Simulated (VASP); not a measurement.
# GdNi2 (Fd-3m) in VASP: electric field gradients with PBEsol+U

Aim: the electric field gradients of GdNi2 with PBEsol+U.

Program: VASP 6.6.1. These are calculated values, not measurements. Logs are shortened: lines on timing, memory, paths and dates and some standing lists are left out, and cuts for length are marked.

**1. The cell of the first run**

Symmetry: Fd-3m, No. 227, cubic system. The conventional cell has a = 7.146 Å, b = 7.146 Å, c = 7.146 Å, α = 90.00°, β = 90.00°, γ = 90.00°. Gd (site symmetry -43m) has 12 Ni at 2.96 Å and 4 Gd at 3.09 Å within 3.9 Å. Within 3.3 Å of Ni (site symmetry -3m) lie 6 Ni at 2.53 Å and 6 Gd at 2.96 Å.

**2. Electric field gradients, PBEsol+U, collinear spin, ferromagnetic start**

Contents of INCAR:

```
SYSTEM = GdNi2
  PREC = Accurate
  ENCUT = 520
  EDIFF = 1E-8
  ISMEAR = -1
  SIGMA = 0.05
  LREAL = .FALSE.
  LASPH = .TRUE.
  NELM = 200
  ALGO = Normal
  ISIF = 2
  LWAVE = .FALSE.
  LCHARG = .FALSE.
  ISPIN = 2
  MAGMOM = 7 7 0.8 0.8 0.8 0.8
  LORBIT = 11
  LMAXMIX = 6
  LDAU = .TRUE.
  LDAUTYPE = 2
  LDAUL = 3 -1
  LDAUU = 6 0
  LDAUJ = 0 0
  LDAUPRINT = 1
  GGA = PS
  LEFG = .TRUE.
  NBANDS = 51
  GGA_COMPAT = .FALSE.
```

Contents of KPOINTS:

```
Automatic mesh
0
G
  3 3 3
  0 0 0
```

Contents of POSCAR:

```
GdNi2
1.0
    0.0000000000      3.5730754009      3.5730754009
    3.5730754009      0.0000000000      3.5730754009
    3.5730754009      3.5730754009      0.0000000000
Gd Ni
2 4
Direct
    0.0000000000      0.0000000000      0.0000000000
    0.2500000000      0.2500000000      0.2500000000
    0.6250000000      0.6250000000      0.6250000000
    0.1250000000      0.6250000000      0.6250000000
    0.6250000000      0.1250000000      0.6250000000
    0.6250000000      0.6250000000      0.1250000000
```

Potentials or basis: VASP PAW PBE potentials, release 64 (Gd, Ni).

Launch:

```bash
cat potpaw_PBE.64/Gd/POTCAR potpaw_PBE.64/Ni/POTCAR > POTCAR
mpirun -np 1 vasp_std > vasp.out
```

OUTCAR:

```text
SYSTEM = GdNi2
   PREC = Accurate
   ENCUT = 520
   EDIFF = 1E-8
   ISMEAR = -1
   LREAL = .FALSE.
   LASPH = .TRUE.
   NELM = 200
   ISIF = 2
   ISPIN = 2
   LORBIT = 11
   GGA = PS

 ion  position               nearest neighbor table
   1  0.000  0.000  0.000-   4 2.96   5 2.96   4 2.96   5 2.96   6 2.96   6 2.96   3 2.96   3 2.96
                             5 2.96   6 2.96   3 2.96   4 2.96   2 3.09   2 3.09   2 3.09   2 3.09
   2  0.250  0.250  0.250-   4 2.96   5 2.96   6 2.96   4 2.96   5 2.96   3 2.96   3 2.96   4 2.96
                             6 2.96   3 2.96   5 2.96   6 2.96   1 3.09   1 3.09   1 3.09   1 3.09
   3  0.625  0.625  0.625-   4 2.53   5 2.53   6 2.53   6 2.53   5 2.53   4 2.53   1 2.96   2 2.96
                             1 2.96   2 2.96   1 2.96   2 2.96
   4  0.125  0.625  0.625-   3 2.53   6 2.53   5 2.53   3 2.53   5 2.53   6 2.53   2 2.96   2 2.96
                             1 2.96   1 2.96   2 2.96   1 2.96
   5  0.625  0.125  0.625-   3 2.53   6 2.53   3 2.53   4 2.53   6 2.53   4 2.53   2 2.96   2 2.96
                             1 2.96   1 2.96   1 2.96   2 2.96
   6  0.625  0.625  0.125-   3 2.53   3 2.53   4 2.53   5 2.53   5 2.53   4 2.53   1 2.96   2 2.96
                             1 2.96   2 2.96   1 2.96   2 2.96

  LATTYP: Found a face centered cubic cell.
 ALAT       =     7.1461508018

  Lattice vectors:

 A1 = (   0.0000000000,   3.5730754009,   3.5730754009)
 A2 = (   3.5730754009,   0.0000000000,   3.5730754009)
 A3 = (   3.5730754009,   3.5730754009,   0.0000000000)

Analysis of symmetry for initial positions (statically):
=====================================================================
 Subroutine PRICEL returns:
 Original cell was already a primitive cell.

 Routine SETGRP: Setting up the symmetry group for a
 face centered cubic supercell.

 Subroutine GETGRP returns: Found 48 space group operations
 (whereof 24 operations were pure point group operations)
 out of a pool of 48 trial point group operations.

The static configuration has the point symmetry T_d .
 The point group associated with its full space group is O_h .

Analysis of symmetry for dynamics (positions and initial velocities):
=====================================================================
 Subroutine PRICEL returns:
 Original cell was already a primitive cell.

 Routine SETGRP: Setting up the symmetry group for a
 face centered cubic supercell.

 Subroutine GETGRP returns: Found 48 space group operations
 (whereof 24 operations were pure point group operations)
 out of a pool of 48 trial point group operations.

[... 689 lines left out ...]
     0.000000000  3.573075401  3.573075401    -0.139935474  0.139935474  0.139935474
     3.573075401  0.000000000  3.573075401     0.139935474 -0.139935474  0.139935474
     3.573075401  3.573075401  0.000000000     0.139935474  0.139935474 -0.139935474

 POSITION                                       TOTAL-FORCE (eV/Angst)
 -----------------------------------------------------------------------------------
      0.00000      0.00000      0.00000        -0.000000     -0.000000     -0.000000
      1.78654      1.78654      1.78654         0.000000      0.000000      0.000000
      4.46634      4.46634      4.46634         0.000000     -0.000000      0.000000
      4.46634      2.67981      2.67981         0.000000     -0.000000      0.000000
      2.67981      4.46634      2.67981         0.000000     -0.000000      0.000000
      2.67981      2.67981      4.46634         0.000000     -0.000000      0.000000
 -----------------------------------------------------------------------------------
    total drift:                               -0.000000     -0.000000      0.000000

  FREE ENERGIE OF THE ION-ELECTRON SYSTEM (eV)
  ---------------------------------------------------
  free  energy   TOTEN  =       -50.3316392278 eV

  energy  without entropy=      -50.3054966225  energy(sigma->0) =      -50.31856793

 Electric field gradients (V/A^2)
---------------------------------------------------------------------
 ion       V_xx      V_yy      V_zz      V_xy      V_xz      V_yz
---------------------------------------------------------------------
   1       0.000     0.000    -0.000    -0.002    -0.002    -0.002
   2      -0.000     0.000    -0.000    -0.002    -0.002    -0.002
   3      -0.000    -0.000    -0.000   -12.591   -12.591   -12.591
   4      -0.001     0.001     0.001    12.587    12.587   -12.592
   5       0.001    -0.001     0.001    12.587   -12.592    12.587
   6       0.001     0.001    -0.001   -12.592    12.587    12.587
---------------------------------------------------------------------

 Electric field gradients after diagonalization (V/A^2)
 (convention: |V_zz| > |V_xx| > |V_yy|)
----------------------------------------------------------------------
 ion       V_xx      V_yy      V_zz     asymmetry (V_yy - V_xx)/ V_zz
----------------------------------------------------------------------
   1       0.002     0.002    -0.005       0.000
   2       0.002     0.002    -0.005       0.000
   3      12.591    12.591   -25.182       0.000
   4      12.593    12.585   -25.178       0.000
   5      12.593    12.585   -25.178       0.000
   6      12.593    12.585   -25.178       0.000
----------------------------------------------------------------------

           NMR quadrupolar parameters

 Cq : quadrupolar parameter    Cq=e*Q*V_zz/h
 eta: asymmetry parameters     (V_yy - V_xx)/ V_zz
 Q  : nuclear electric quadrupole moment in mb (millibarn)
----------------------------------------------------------------------
 ion       Cq(MHz)       eta       Q (mb)
----------------------------------------------------------------------
   1      -0.000       0.000       1.000
   2      -0.000       0.000       1.000
   3      -0.061       0.000       1.000
   4      -0.061       0.000       1.000
   5      -0.061       0.000       1.000
   6      -0.061       0.000       1.000
----------------------------------------------------------------------

 total charge

# of ion       s       p       d       f       tot
--------------------------------------------------
    1        2.074   5.577   0.680   6.954  15.285
    2        2.074   5.577   0.680   6.954  15.285
    3        0.526   0.426   8.346   0.000   9.299
    4        0.526   0.426   8.346   0.000   9.299
    5        0.526   0.426   8.346   0.000   9.299
    6        0.526   0.426   8.346   0.000   9.299
--------------------------------------------------
tot          6.252  12.860  34.745  13.907  67.764

 magnetization (x)

# of ion       s       p       d       f       tot
--------------------------------------------------
    1        0.010  -0.057   0.144   6.893   6.989
    2        0.010  -0.057   0.144   6.893   6.989
    3       -0.004   0.034  -0.107   0.000  -0.078
    4       -0.004   0.034  -0.107   0.000  -0.078
    5       -0.004   0.034  -0.107   0.000  -0.078
    6       -0.004   0.034  -0.107   0.000  -0.078
--------------------------------------------------
tot          0.003   0.021  -0.142  13.785  13.668
```

It took 3.3 min on 1 thread of Intel Xeon (Emerald Rapids), shared host; peak memory 0.3 GiB.

Results:

| Item | Value |
| --- | --- |
| Free energy | -50.3316 eV |
| Pressure | -1.7 GPa |
| Net moment | 14.46 μB per cell |
| Site moments | Gd +6.99; Ni -0.08 μB |
| Largest electric field gradient by atom | Gd -0.0; Ni -25.2 V/Å² |
| Valence electrons inside the program's atomic spheres | Gd 15.29; Ni 9.30 |

Electric field gradients, principal values (V/Å²):
```
atom   least  middle  greatest (by size)
1 Gd   0.002   0.002              -0.005
2 Gd   0.002   0.002              -0.005
3 Ni  12.591  12.591             -25.182
4 Ni  12.585  12.593             -25.178
5 Ni  12.585  12.593             -25.178
6 Ni  12.585  12.593             -25.178
```

Eigenvalues of the final occupation matrices:
| site | spin | trace | eigenvalues |
| --- | --- | --- | --- |
| site 1 f | 1 | 6.93 | 0.99 0.99 0.99 0.99 0.99 0.99 0.99 |
| site 1 f | 2 | 0.03 | 0.00 0.00 0.00 0.00 0.00 0.00 0.00 |
| site 2 f | 1 | 6.93 | 0.99 0.99 0.99 0.99 0.99 0.99 0.99 |
| site 2 f | 2 | 0.03 | 0.00 0.00 0.00 0.00 0.00 0.00 0.00 |

Caveat: the k points lie up to 0.51 Å⁻¹ apart; without QUAD_EFG the Cq values of the log hold for a quadrupole moment of 1 mb, not for the nuclei; the PAW data sets were made with another functional, which shifts forces and pressure a little; spin-orbit coupling is left out, which moves the levels of the heavy elements.
